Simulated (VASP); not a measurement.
# MoRh (P-6m2) in VASP: further runs

Runs on MoRh. Level: PBEsol+D3(BJ). Tasks: single point.

Everything below comes from runs of VASP 6.6.1. Logs are shortened: lines on timing, memory, paths and dates and some standing lists are left out, and cuts for length are marked.

### 1 Starting point

Symmetry: P-6m2, No. 187, hexagonal system. Conventional cell: a = 2.795 Å, b = 2.795 Å, c = 4.437 Å, α = 90.00°, β = 90.00°, γ = 120.00°. Mo (site symmetry -6m2) is surrounded by 6 Rh at 2.74 Å and 6 Mo at 2.80 Å. Rh (site symmetry -6m2) has 6 Mo at 2.74 Å and 6 Rh at 2.80 Å as nearest neighbours.

The cell comes from a database or a generator and needn't be the stable form of this composition.

### 2 Single point, PBEsol+D3(BJ)

INCAR reads:

```
PREC     = Accurate       # precision mode
ENCUT    = 520            # plane-wave cutoff, eV
EDIFF    = 1E-6           # SCF threshold, eV
ISMEAR   = -1             # smearing method
SIGMA    = 0.05           # smearing width, eV
LREAL    = F              # projectors in reciprocal space
LASPH    = T              # aspherical terms in the spheres
NELM     = 100            # most SCF steps
ALGO     = Normal         # electronic algorithm
ISIF     = 2              # what is computed and relaxed
LWAVE    = F              # write WAVECAR
LCHARG   = F              # write CHGCAR
GGA      = PS             # functional
IVDW     = 12             # dispersion correction
NBANDS   = 22             # bands
```

KPOINTS reads:

```
Automatic mesh
0
Gamma
  7 7 4
```

POSCAR reads:

```
MoRh
1.0
    2.7954330000      0.0000000000      0.0000000000
   -1.3977160000      2.4209160000      0.0000000000
    0.0000000000      0.0000000000      4.4373670000
Mo Rh
1 1
Direct
    0.0000000000      0.0000000000      0.5000000000
    0.3333333333      0.6666666667      0.0000000000
```

Potentials or basis: VASP PAW PBE potentials, release 64 (Mo_sv, Rh_pv).

Started as:

```
> cat potpaw_PBE.64/Mo_sv/POTCAR potpaw_PBE.64/Rh_pv/POTCAR > POTCAR
> mpirun -np 1 vasp_std > vasp.out
```

OUTCAR:

```text
PREC = Accurate
   ENCUT = 520
   EDIFF = 1E-6
   ISMEAR = -1
   LREAL = F
   LASPH = T
   NELM = 100
   ISIF = 2
   GGA = PS
   IVDW = 12
 IVDW          = 12

 ion  position               nearest neighbor table
   1  0.000  0.000  0.500-   2 2.74   2 2.74   2 2.74   2 2.74   2 2.74   2 2.74
   2  0.333  0.667  0.000-   1 2.74   1 2.74   1 2.74   1 2.74   1 2.74   1 2.74

  LATTYP: Found a hexagonal cell.
 ALAT       =     2.7954330000
 C/A-ratio  =     1.5873630311

  Lattice vectors:

 A1 = (   2.7954330000,   0.0000000000,   0.0000000000)
 A2 = (  -1.3977160000,   2.4209160000,   0.0000000000)
 A3 = (   0.0000000000,   0.0000000000,   4.4373670000)

Analysis of symmetry for initial positions (statically):
=====================================================================
 Subroutine PRICEL returns:
 Original cell was already a primitive cell.

 Routine SETGRP: Setting up the symmetry group for a
 hexagonal supercell.

 Subroutine GETGRP returns: Found 12 space group operations
 (whereof 12 operations were pure point group operations)
 out of a pool of 24 trial point group operations.

The static configuration has the point symmetry D_3h.

Analysis of symmetry for dynamics (positions and initial velocities):
=====================================================================
 Subroutine PRICEL returns:
 Original cell was already a primitive cell.

 Routine SETGRP: Setting up the symmetry group for a
 hexagonal supercell.

 Subroutine GETGRP returns: Found 12 space group operations
 (whereof 12 operations were pure point group operations)
 out of a pool of 24 trial point group operations.

The dynamic configuration has the point symmetry D_3h.

 Subroutine INISYM returns: Found 12 space group operations
 (whereof 12 operations are pure point group operations),
 and found     1 'primitive' translations

----------------------------------------------------------------------------------------

                                     Primitive cell

  volume of cell :      30.0299

  direct lattice vectors                    reciprocal lattice vectors
     2.795433000  0.000000000  0.000000000     0.357726334  0.206533321  0.000000000
    -1.397716000  2.420916000  0.000000000     0.000000000  0.413066790  0.000000000
     0.000000000  0.000000000  4.437367000     0.000000000  0.000000000  0.225358867

  length of vectors
     2.795433000  2.795432756  4.437367000     0.413066754  0.413066790  0.225358867

  position of ions in fractional coordinates (direct lattice)
     0.000000000  0.000000000  0.500000000
     0.333333333  0.666666667  0.000000000

  ion indices of the primitive-cell ions
   primitive index   ion index
                 1           1
                 2           2

----------------------------------------------------------------------------------------

 KPOINTS: Automatic mesh

Automatic generation of k-mesh.
 Grid dimensions read from file:
 generate k-points for:    7    7    4

 Generating k-lattice:

  Cartesian coordinates                     Fractional coordinates (reciprocal lattice)
     0.051103762  0.029504760  0.000000000     0.142857143  0.000000000  0.000000000
     0.000000000  0.059009541  0.000000000     0.000000000  0.142857143  0.000000000
     0.000000000  0.000000000  0.056339717     0.000000000  0.000000000  0.250000000

  Length of vectors
     0.059009536  0.059009541  0.056339717

  Shift w.r.t. Gamma in fractional coordinates (k-lattice)
     0.000000000  0.000000000  0.000000000

 Subroutine IBZKPT returns following result:
 ===========================================

 Found     24 irreducible k-points:

 Following reciprocal coordinates:
            Coordinates               Weight
  0.000000  0.000000  0.000000      1.000000
  0.142857  0.000000  0.000000      6.000000
  0.285714  0.000000  0.000000      6.000000
  0.428571  0.000000  0.000000      6.000000
  0.142857  0.142857  0.000000      6.000000
  0.285714  0.142857  0.000000     12.000000
[... 16 lines left out ...]
  0.428571  0.142857  0.500000      6.000000
  0.285714  0.285714  0.500000      6.000000
   k-points           NKPTS =     24   k-points in BZ     NKDIM =     24   number of bands    NBANDS=     22
   number of dos      NEDOS =    301   number of ions     NIONS =      2
   total plane-waves  NPLWV =  20736
   dimension x,y,z NGX =    24 NGY =   24 NGZ =   36
   dimension x,y,z NGXF=    48 NGYF=   48 NGZF=   72
   ions per type =               1   1
   NGX,Y,Z   is equivalent  to a cutoff of  14.27, 14.27, 13.49 a.u.
   NGXF,Y,Z  is equivalent  to a cutoff of  28.55, 28.55, 26.97 a.u.
 SYSTEM =  unknown system
   PREC   = accura    normal or accurate (medium, high low for compatibility)
   ISTART =      0    job   : 0-new  1-cont  2-samecut
   ICHARG =      2    charge: 1-file 2-atom 10-const
   ISPIN  =      1    spin polarized calculation?
   LNONCOLLINEAR =      F non collinear calculations
   LSORBIT =      F    spin-orbit coupling
   LASPH  =      T    aspherical Exc in radial PAW
   ENCUT  =  520.0 eV  38.22 Ry    6.18 a.u.   5.20  5.20  8.25*2*pi/ulx,y,z
   NELM   =    100;   NELMIN=  2; NELMDL= -5     # of ELM steps
   EDIFF  = 0.1E-05   stopping-criterion for ELM
   LREAL  =      F    real-space projection
   EDIFFG = 0.1E-04   stopping-criterion for IOM
   NSW    =      0    number of steps for IOM
   IBRION =     -1    ionic relax: 0-MD 1-quasi-New 2-CG
   NFREE  =      0    steps in history (QN), initial steepest desc. (CG)
   ISIF   =      2    stress and relaxation
   ISYM   =      2    0-nonsym 1-usesym 2-fastsym
   POTIM  = 0.5000    time-step for ionic-motion
   TEBEG  =    0.0;   TEEND  =   0.0 temperature during run
   PSTRESS=    0.0 pullay stress
   NELECT =      29.0000    total number of electrons
   NUPDOWN=      -1.0000    fix difference up-down
   EMIN   =  10.00;   EMAX   =-10.00  energy-range for DOS
   EFERMI =   0.00;   METHOD = LEGACY
   ISMEAR =    -1;   SIGMA  =   0.05  broadening in eV -4-tet -1-fermi 0-gaus
   EFERMI_NEDOS =   21; number of points for ismear=-14 and -15
   IALGO  =     38    algorithm
   IMIX   =      4    mixing-type and parameters
     AMIX     =   0.40;   BMIX     =  1.00
     AMIX_MAG =   1.60;   BMIX_MAG =  1.00
  volume/ion in A,a.u.               =      15.01       101.33
  Fermi-wavevector in a.u.,A,eV,Ry     =   1.618165  3.057888 35.626279  2.618458
  Thomas-Fermi vector in A             =   2.712472
   LORBIT       =      0    0 simple, 1 ext, 2 COOP (PROOUT), +10 PAW based schemes
   GGA     = PS    functional components
   LHFCALC =     F    Hartree Fock is set to
   AEXX    =    0.0000 exact exchange contribution
   IVDW    =    12    specifies the selected vdW correction
   LEPSILON=     F    determine dielectric tensor
   LRPA    =     F    only Hartree local field effects (RPA)
 non-spin polarized calculation
  energy-cutoff  :      520.00
  volume of cell :       30.03
 maximum number of plane-waves:       821
 NGX is ok and might be reduce to    24
   NGX = 11   NGY = 11   NGZ = 17

 number of electron      29.0000001 magnetization

 Free energy of the ion-electron system (eV)
  ---------------------------------------------------
  ext. energy  EPLUGINS =         0.00000000
  ---------------------------------------------------
  free energy    TOTEN  =       -20.09720083 eV

  energy without entropy =      -20.08487475  energy(sigma->0) =      -20.09103779

 E-fermi :  11.6139     XC(G=0): -13.7144

 val. band max:       11.5412293262   @ k =   0.4286   0.0000   0.5000
 cond. band min:      11.6349163033   @ k =   0.0000   0.0000   0.2500
 fundamental gap:      0.0936869771
 Fermi energy:        11.6138758956

 k-point     1 :       0.0000    0.0000    0.0000
  band No.  band energies     occupation
      1     -49.2163      2.00000
      2     -35.0497      2.00000
      3     -34.7775      2.00000
      4     -34.7775      2.00000
      5     -23.3889      2.00000
      6     -22.6638      2.00000
[... 14 lines left out ...]
     21      25.6040      0.00000
     22      28.2456      0.00000

 k-point     2 :       0.1429    0.0000    0.0000
  band No.  band energies     occupation
      1     -49.1845      2.00000
      2     -35.0380      2.00000
      3     -34.8495      2.00000
      4     -34.7951      2.00000
      5     -23.3629      2.00000
      6     -22.8821      2.00000
[... 14 lines left out ...]
     21      26.7646      0.00000
     22      28.8909      0.00000

 k-point     3 :       0.2857    0.0000    0.0000
  band No.  band energies     occupation
      1     -49.1124      2.00000
      2     -35.0115      2.00000
      3     -35.0092      2.00000
      4     -34.8343      2.00000
      5     -23.3549      2.00000
      6     -23.3039      2.00000
[... 14 lines left out ...]
     21      23.9325      0.00000
     22      27.0172      0.00000

 k-point     4 :       0.4286    0.0000    0.0000
  band No.  band energies     occupation
      1     -49.0537      2.00000
      2     -35.1353      2.00000
      3     -34.9902      2.00000
      4     -34.8656      2.00000
      5     -23.7184      2.00000
      6     -23.2558      2.00000
[... 14 lines left out ...]
     21      22.2679      0.00000
     22      24.3635      0.00000

 k-point     5 :       0.1429    0.1429    0.0000
  band No.  band energies     occupation
      1     -49.1325      2.00000
      2     -35.0189      2.00000
      3     -34.9550      2.00000
      4     -34.8337      2.00000
      5     -23.3203      2.00000
      6     -23.1951      2.00000
[... 417 lines left out ...]
 k-point    22 :       0.2857    0.1429    0.5000
  band No.  band energies     occupation
      1     -49.0669      2.00000
      2     -35.0807      2.00000
      3     -34.9946      2.00000
      4     -34.8895      2.00000
      5     -23.5408      2.00000
      6     -23.2656      2.00000
[... 14 lines left out ...]
     21      24.9906      0.00000
     22      26.2609      0.00000

 k-point    23 :       0.4286    0.1429    0.5000
  band No.  band energies     occupation
      1     -49.0371      2.00000
      2     -35.1345      2.00000
      3     -34.9871      2.00000
      4     -34.9150      2.00000
      5     -23.6922      2.00000
      6     -23.2329      2.00000
[... 14 lines left out ...]
     21      22.7132      0.00000
     22      25.6117      0.00000

 k-point    24 :       0.2857    0.2857    0.5000
  band No.  band energies     occupation
      1     -49.0298      2.00000
      2     -35.0840      2.00000
      3     -34.9863      2.00000
      4     -34.9852      2.00000
      5     -23.5490      2.00000
      6     -23.2701      2.00000
[... 14 lines left out ...]
     21      22.8558      0.00000
     22      23.2107      0.00000

------------------------ aborting loop because EDIFF is reached ----------------------------------------

 Edisp (eV)   -1.28432

 E8    (eV) :    -0.8808

  FORCE on cell =-STRESS in cart. coord.  units (eV):
  Direction    XX          YY          ZZ          XY          YZ          ZX
  --------------------------------------------------------------------------------------
  -------------------------------------------------------------------------------------
  Total      -3.74801    -3.74801    -3.11181    -0.00000     0.00000    -0.00000
  in kB    -199.96656  -199.96656  -166.02355    -0.00004     0.00000    -0.00000
  external pressure =     -188.65 kB  Pullay stress =        0.00 kB

 VOLUME and BASIS-vectors are now :
 -----------------------------------------------------------------------------
  energy-cutoff  :      520.00
  volume of cell :       30.03
      direct lattice vectors                 reciprocal lattice vectors
     2.795433000  0.000000000  0.000000000     0.357726334  0.206533321  0.000000000
    -1.397716000  2.420916000  0.000000000     0.000000000  0.413066790  0.000000000
     0.000000000  0.000000000  4.437367000     0.000000000  0.000000000  0.225358867

 POSITION                                       TOTAL-FORCE (eV/Angst)
 -----------------------------------------------------------------------------------
      0.00000      0.00000      2.21868        -0.000000      0.000000      0.000000
      0.00000      1.61394      0.00000         0.000000     -0.000000      0.000000
 -----------------------------------------------------------------------------------
    total drift:                                0.000002     -0.000000     -0.000000

  FREE ENERGIE OF THE ION-ELECTRON SYSTEM (eV)
  ---------------------------------------------------
  free  energy   TOTEN  =       -21.3815187127 eV

  energy  without entropy=      -21.3691926309  energy(sigma->0) =      -21.37535567
```

It took 34 s on 1 thread of AMD EPYC, shared host; peak memory 0.13 GiB.

Results:

- Free energy: -21.3815 eV
- Pressure: -18.9 GPa
- Band gap on the k mesh: none (metal or under the smearing width)
- Dispersion energy per atom: -0.642 eV

Levels at points of the mesh, in eV from the Fermi level:
| k point | band 12 | band 13 | band 14 | band 15 | band 16 | band 17 | band 18 | band 19 |
| --- | --- | --- | --- | --- | --- | --- | --- | --- |
| (0.00, 0.00, 0.00) | -1.80 | -1.44 | -1.44 | -0.45 | -0.45 | 1.33 | 2.50 | 2.50 |
| (0.00, 0.00, 0.50) | -2.80 | -1.91 | -1.91 | -1.54 | 0.53 | 0.53 | 2.42 | 2.42 |

Caveat: the k mesh is coarse (spacing up to 0.37 Å⁻¹), so the values aren't converged; three body term missing; so large a pressure means that the cell lies far from this level's equilibrium, or that cutoff or potentials fall short; the potentials were made for another functional, which shifts forces and pressure; pairwise dispersion overbinds metals, which lowers pressure and volume.

### 3 Single point, PBEsol+D3(BJ)

INCAR reads:

```
SYSTEM = MoRh
PREC = Accurate ; ENCUT = 520
EDIFF = 1E-7 ; ISMEAR = -1
SIGMA = 0.05 ; LREAL = .FALSE.
LASPH = .TRUE. ; NELM = 60
ALGO = Normal ; ISIF = 2
LWAVE = .FALSE. ; LCHARG = .TRUE.
GGA = PS ; IVDW = 12
LELF = .TRUE. ; LVHAR = .TRUE.
NBANDS = 22
```

KPOINTS reads:

```
Automatic mesh
0
G
  8 8 5
  0 0 0
```

POSCAR is that of step 2.

Potentials or basis: VASP PAW PBE potentials, release 64 (Mo_sv, Rh_pv).

Started as:

```
> cat potpaw_PBE.64/Mo_sv/POTCAR potpaw_PBE.64/Rh_pv/POTCAR > POTCAR
> mpirun -np 1 vasp_std > vasp.out
```

OUTCAR:

```text
SYSTEM = MoRh
   PREC = Accurate
   ENCUT = 520
   EDIFF = 1E-7
   ISMEAR = -1
   LREAL = .FALSE.
   LASPH = .TRUE.
   NELM = 60
   ISIF = 2
   GGA = PS
   IVDW = 12
 IVDW          = 12

 ion  position               nearest neighbor table
   1  0.000  0.000  0.500-   2 2.74   2 2.74   2 2.74   2 2.74   2 2.74   2 2.74
   2  0.333  0.667  0.000-   1 2.74   1 2.74   1 2.74   1 2.74   1 2.74   1 2.74

  LATTYP: Found a hexagonal cell.
 ALAT       =     2.7954330000
 C/A-ratio  =     1.5873630311

  Lattice vectors:

 A1 = (   2.7954330000,   0.0000000000,   0.0000000000)
[... 788 lines left out ...]

 Edisp (eV)   -1.28432

 E8    (eV) :    -0.8808

  FORCE on cell =-STRESS in cart. coord.  units (eV):
  Direction    XX          YY          ZZ          XY          YZ          ZX
  --------------------------------------------------------------------------------------
  -------------------------------------------------------------------------------------
  Total      -3.46812    -3.46812    -3.77440    -0.00000     0.00000     0.00000
  in kB    -185.03362  -185.03362  -201.37463    -0.00004     0.00000     0.00000
  external pressure =     -190.48 kB  Pullay stress =        0.00 kB

 VOLUME and BASIS-vectors are now :
 -----------------------------------------------------------------------------
  energy-cutoff  :      520.00
  volume of cell :       30.03
      direct lattice vectors                 reciprocal lattice vectors
     2.795433000  0.000000000  0.000000000     0.357726334  0.206533321  0.000000000
    -1.397716000  2.420916000  0.000000000     0.000000000  0.413066790  0.000000000
     0.000000000  0.000000000  4.437367000     0.000000000  0.000000000  0.225358867

 POSITION                                       TOTAL-FORCE (eV/Angst)
 -----------------------------------------------------------------------------------
      0.00000      0.00000      2.21868         0.000000      0.000000      0.000000
      0.00000      1.61394      0.00000        -0.000000      0.000000      0.000000
 -----------------------------------------------------------------------------------
    total drift:                                0.000002     -0.000000     -0.000000

  FREE ENERGIE OF THE ION-ELECTRON SYSTEM (eV)
  ---------------------------------------------------
  free  energy   TOTEN  =       -21.3762823962 eV

  energy  without entropy=      -21.3568813982  energy(sigma->0) =      -21.36658190
```

It took 52 s on 1 thread of AMD EPYC, shared host; peak memory 0.14 GiB.

Results:

- Free energy: -21.3763 eV
- Pressure: -19.0 GPa
- Band gap on the k mesh: none (metal or under the smearing width)
- Dispersion energy per atom: -0.642 eV

Caveat: three body term missing; so large a pressure means that the cell lies far from this level's equilibrium, or that cutoff or potentials fall short; the potentials were made for another functional, which shifts forces and pressure; pairwise dispersion overbinds metals, which lowers pressure and volume.
